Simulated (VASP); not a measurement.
# SmS (Fm-3m) in VASP: settings compared, part 2 of 3

VASP 6.6.1.

**3. Single point, PBEsol+U, collinear spin, ferromagnetic start (strain hydro of -0.005)**

INCAR

```
PREC = Accurate ; ENCUT = 520
EDIFF = 1E-6 ; ISMEAR = 0
SIGMA = 0.01 ; LREAL = F
LASPH = T ; NELM = 150
ALGO = Normal ; ISIF = 2
LWAVE = F ; LCHARG = F
ISPIN = 2 ; MAGMOM = 6.42 0
LORBIT = 11 ; LMAXMIX = 6
LDAU = T ; LDAUTYPE = 2
LDAUL = 3 -1 ; LDAUU = 6 0
LDAUJ = 0 0 ; LDAUPRINT = 1
GGA = PS ; NBANDS = 22
```

KPOINTS

```
Automatic mesh
0
Gamma
  8 8 8
```

POSCAR

```
SmS
1.0
    0.0000000000      2.9685825000      2.9685825000
    2.9685825000      0.0000000000      2.9685825000
    2.9685825000      2.9685825000      0.0000000000
Sm S
1 1
Direct
    0.5000000000      0.5000000000      0.5000000000
    0.0000000000      0.0000000000      0.0000000000
```

Potentials or basis: VASP PAW PBE potentials, release 64 (Sm, S).

The run is started by

```console
$ cat potpaw_PBE.64/Sm/POTCAR potpaw_PBE.64/S/POTCAR > POTCAR
$ mpirun -np 1 vasp_std > vasp.out
```

OUTCAR:

```text
PREC = Accurate
   ENCUT = 520
   EDIFF = 1E-6
   ISMEAR = 0
   LREAL = F
   LASPH = T
   NELM = 150
   ISIF = 2
   ISPIN = 2
   LORBIT = 11
   GGA = PS

 ion  position               nearest neighbor table
   1  0.500  0.500  0.500-   2 2.97   2 2.97   2 2.97   2 2.97   2 2.97   2 2.97
   2  0.000  0.000  0.000-   1 2.97   1 2.97   1 2.97   1 2.97   1 2.97   1 2.97

  LATTYP: Found a face centered cubic cell.
 ALAT       =     5.9371650000

  Lattice vectors:

 A1 = (   0.0000000000,   2.9685825000,   2.9685825000)
 A2 = (   2.9685825000,   0.0000000000,   2.9685825000)
 A3 = (   2.9685825000,   2.9685825000,   0.0000000000)

Analysis of symmetry for initial positions (statically):
=====================================================================
 Subroutine PRICEL returns:
 Original cell was already a primitive cell.

 Routine SETGRP: Setting up the symmetry group for a
 face centered cubic supercell.

 Subroutine GETGRP returns: Found 48 space group operations
 (whereof 48 operations were pure point group operations)
 out of a pool of 48 trial point group operations.

The static configuration has the point symmetry O_h .

Analysis of symmetry for dynamics (positions and initial velocities):
=====================================================================
 Subroutine PRICEL returns:
 Original cell was already a primitive cell.

 Routine SETGRP: Setting up the symmetry group for a
 face centered cubic supercell.

 Subroutine GETGRP returns: Found 48 space group operations
 (whereof 48 operations were pure point group operations)
 out of a pool of 48 trial point group operations.

[... 193 lines left out ...]
  o =  0.9773  v =  0.0006 -0.0000 -0.0007  0.0000 -0.7115  0.4360 -0.5511  0.0000  0.0000  0.0000  0.0000  0.0000  0.0000  0.0000      0.0000  0.0000  0.0000  0.0000  0.0000  0.0000  0.0000  0.0000  0.0000  0.0000  0.0000  0.0000  0.0000  0.0000
  o =  0.9773  v = -0.6124 -0.0000  0.7906  0.0000 -0.0008 -0.0000 -0.0006  0.0000  0.0000  0.0000  0.0000  0.0000  0.0000  0.0000      0.0000  0.0000  0.0000  0.0000  0.0000  0.0000  0.0000  0.0000  0.0000  0.0000  0.0000  0.0000  0.0000  0.0000
  o =  0.9773  v = -0.0003  0.0000  0.0004 -0.0000  0.3447  0.9000  0.2670  0.0000  0.0000  0.0000  0.0000  0.0000  0.0000  0.0000      0.0000  0.0000  0.0000  0.0000  0.0000  0.0000  0.0000  0.0000  0.0000  0.0000  0.0000  0.0000  0.0000  0.0000

 number of electron      22.0000002 magnetization       5.9649887

 Free energy of the ion-electron system (eV)
  ---------------------------------------------------
  ext. energy  EPLUGINS =         0.00000000
  ---------------------------------------------------
  free energy    TOTEN  =       -15.67607279 eV

  energy without entropy =      -15.67502670  energy(sigma->0) =      -15.67554974

 E-fermi :   4.3434     XC(G=0):  -9.9018

 val. band max:        4.3428875675   @ k =   0.3750   0.0000   0.0000
 cond. band min:       4.3452950915   @ k =   0.2500   0.2500   0.0000
 fundamental gap:      0.0024075240
 Fermi energy:         4.3434057846

 spin component 1

 k-point     1 :       0.0000    0.0000    0.0000
  band No.  band energies     occupation
      1     -35.4281      1.00000
      2     -15.0393      1.00000
      3     -15.0393      1.00000
      4     -15.0393      1.00000
      5      -9.1292      1.00000
      6       1.5588      1.00000
[... 1193 lines left out ...]
     21      12.2214      0.00000
     22      12.4964      0.00000

 [... further k-points ...]
[... 5 lines left out ...]
  --------------------------------------------------------------------------------------
  -------------------------------------------------------------------------------------
  Total       -1.4499891     -1.4499891     -1.4499891     -0.0000000      0.0000000      0.0000000
  in kB      -44.4015329    -44.4015329    -44.4015329     -0.0000000      0.0000000      0.0000000
  external PRESSURE =     -44.4015329 kB  Pullay stress =       0.0000000 kB

 VOLUME and BASIS-vectors are now :
 -----------------------------------------------------------------------------
  energy-cutoff  :      520.00
  volume of cell :       52.32
      direct lattice vectors                 reciprocal lattice vectors
     0.000000000  2.968582500  2.968582500    -0.168430556  0.168430556  0.168430556
     2.968582500  0.000000000  2.968582500     0.168430556 -0.168430556  0.168430556
     2.968582500  2.968582500  0.000000000     0.168430556  0.168430556 -0.168430556

 POSITION                                       TOTAL-FORCE (eV/Angst)
 -----------------------------------------------------------------------------------
      2.96858      2.96858      2.96858         0.000000     -0.000000      0.000000
      0.00000      0.00000      0.00000         0.000000      0.000000      0.000000
 -----------------------------------------------------------------------------------
    total drift:                               -0.000000     -0.000000      0.000000

  FREE ENERGIE OF THE ION-ELECTRON SYSTEM (eV)
  ---------------------------------------------------
  free  energy   TOTEN  =       -15.6760727859 eV

  energy  without entropy=      -15.6750267020  energy(sigma->0) =      -15.67554974

 total charge

# of ion       s       p       d       f       tot
--------------------------------------------------
    1        2.017   5.660   0.325   5.631  13.632
    2        1.312   2.408   0.000   0.000   3.720
--------------------------------------------------
tot          3.328   8.068   0.325   5.631  17.352

 magnetization (x)

# of ion       s       p       d       f       tot
--------------------------------------------------
    1       -0.017  -0.087   0.091   5.609   5.597
    2       -0.008  -0.071   0.000   0.000  -0.079
--------------------------------------------------
tot         -0.024  -0.158   0.091   5.609   5.518
```

stdout:

```text
POSCAR found type information on POSCAR SmS
 POSCAR found :  2 types and       2 ions
 scaLAPACK will be used
 -----------------------------------------------------------------------------
|                                                                             |
|                                                                             |
|     You enforced a specific xc type in the INCAR file but a different       |
|     I HOPE YOU KNOW WHAT YOU ARE DOING!                                     |
|                                                                             |
 -----------------------------------------------------------------------------

 LDA part: xc-table for (Slater+PW92), standard interpolation
 POSCAR, INCAR and KPOINTS ok, starting setup
 FFT: planning ... GRIDC
 FFT: planning ... GRID_SOFT
 FFT: planning ... GRID
 WAVECAR not read
 entering main loop
```

It took 54 s on 1 thread of AMD EPYC 9R45 (Zen 5), shared host; peak memory 0.21 GiB.

What came out:

```
Free energy                                           : -15.6761 eV
Pressure                                              : -4.4 GPa
Band gap on the k mesh                                : zero (filled and empty bands overlap)
Net moment                                            : 5.96 μB per cell
Site moments                                          : Sm +5.60; S -0.08 μB
Valence electrons inside the program's atomic spheres : Sm 13.63; S 3.72
```

Eigenvalues of the final occupation matrices:
```tsv
site	spin	trace	eigenvalues
site 1 f	1	5.63	0.57 0.57 0.57 0.98 0.98 0.98 0.98
site 1 f	2	0.01	0.00 0.00 0.00 0.00 0.00 0.00 0.00
```

Caveat: the cell differs from its parent crystal (strain hydro of -0.005); the magnetic or orbital state may not be the lowest; the PAW data sets were made with another functional, which shifts forces and pressure a little; spin-orbit coupling is left out, which moves the levels of the heavy elements. The state reached can hang on the start; a lower one may exist.

**4. Single point, LDA+U, collinear spin, ferromagnetic start**

This run uses another cell than the first one, of 24.56 Å³/atom, 0.925 times its volume.

INCAR

```
PREC     = Accurate       # precision mode
ENCUT    = 520            # plane-wave cutoff, eV
EDIFF    = 1E-6           # SCF threshold, eV
ISMEAR   = 0              # smearing method
SIGMA    = 0.01           # smearing width, eV
LREAL    = False          # projectors in reciprocal space
LASPH    = True           # aspherical terms in the spheres
NELM     = 150            # most SCF steps
ALGO     = Normal         # electronic algorithm
ISIF     = 2              # what is computed and relaxed
LWAVE    = False          # write WAVECAR
LCHARG   = False          # write CHGCAR
ISPIN    = 2              # spin polarisation
MAGMOM   = 6.42 0         # initial moments
LORBIT   = 11             # projections on sites
LMAXMIX  = 6              # l up to which the mixer works
LDAU     = True           # DFT+U
LDAUTYPE = 2            
LDAUL    = 3 -1           # shell
LDAUU    = 6 0            # U, eV
LDAUJ    = 0 0          
LDAUPRINT= 1            
GGA      = CA             # functional
NBANDS   = 22             # bands
```

KPOINTS

```
regular mesh
0
Gamma
  10 10 10
```

POSCAR

```
SmS
1.0
    0.0000000000      2.9068654961      2.9068654961
    2.9068654961      0.0000000000      2.9068654961
    2.9068654961      2.9068654961      0.0000000000
Sm S
1 1
Direct
    0.5000000000      0.5000000000      0.5000000000
    0.0000000000      0.0000000000      0.0000000000
```

The run is started by

```console
$ cat potpaw_PBE.64/Sm/POTCAR potpaw_PBE.64/S/POTCAR > POTCAR
$ mpirun -np 1 vasp_std > vasp.out
```

Run time: 81 s. Hardware: 1 thread of AMD EPYC 9R45 (Zen 5), shared host; peak memory 0.2 GiB.

It converged, with:

```yaml
Free_energy: -15.9542 eV
Pressure: -3.6 GPa
Net_moment: 5.85 μB per cell
Site_moments: Sm +5.56; S -0.07 μB
Valence_electrons_inside_the_program's_atomic_spheres: Sm 13.62; S 3.72
```

Levels at points of the mesh, in eV from the Fermi level:
Spin up:
```
           k point  band 12  band 13  band 14  band 15  band 16  band 17
(0.00, 0.00, 0.00)    -2.40     0.47     0.47     0.47     0.97     0.97
(0.50, 0.00, 0.00)    -2.31    -0.11    -0.02    -0.02     3.35     3.48
(0.50, 0.50, 0.00)    -2.14    -1.08    -0.05     0.16     0.16     3.19
```
Spin down:
```tsv
k point	band 6	band 7	band 8	band 9	band 10	band 11
(0.00, 0.00, 0.00)	-2.45	-2.45	-2.45	1.55	1.55	1.55
(0.50, 0.00, 0.00)	-5.32	-3.90	-3.90	3.19	4.07	4.69
(0.50, 0.50, 0.00)	-3.56	-2.78	-2.78	-0.61	3.85	4.35
```

Eigenvalues of the final occupation matrices:
```csv
site,spin,trace,eigenvalues
site 1 f,1,5.58,0.56 0.56 0.56 0.98 0.98 0.98 0.98
site 1 f,2,0.01,0.00 0.00 0.00 0.00 0.00 0.00 0.00
```

Caveat: the magnetic or orbital state may not be the lowest; the PAW data sets were made with another functional, which shifts forces and pressure a little; spin-orbit coupling is left out, which moves the levels of the heavy elements. The state reached can hang on the start; a lower one may exist.

[end of part 2 of 3]
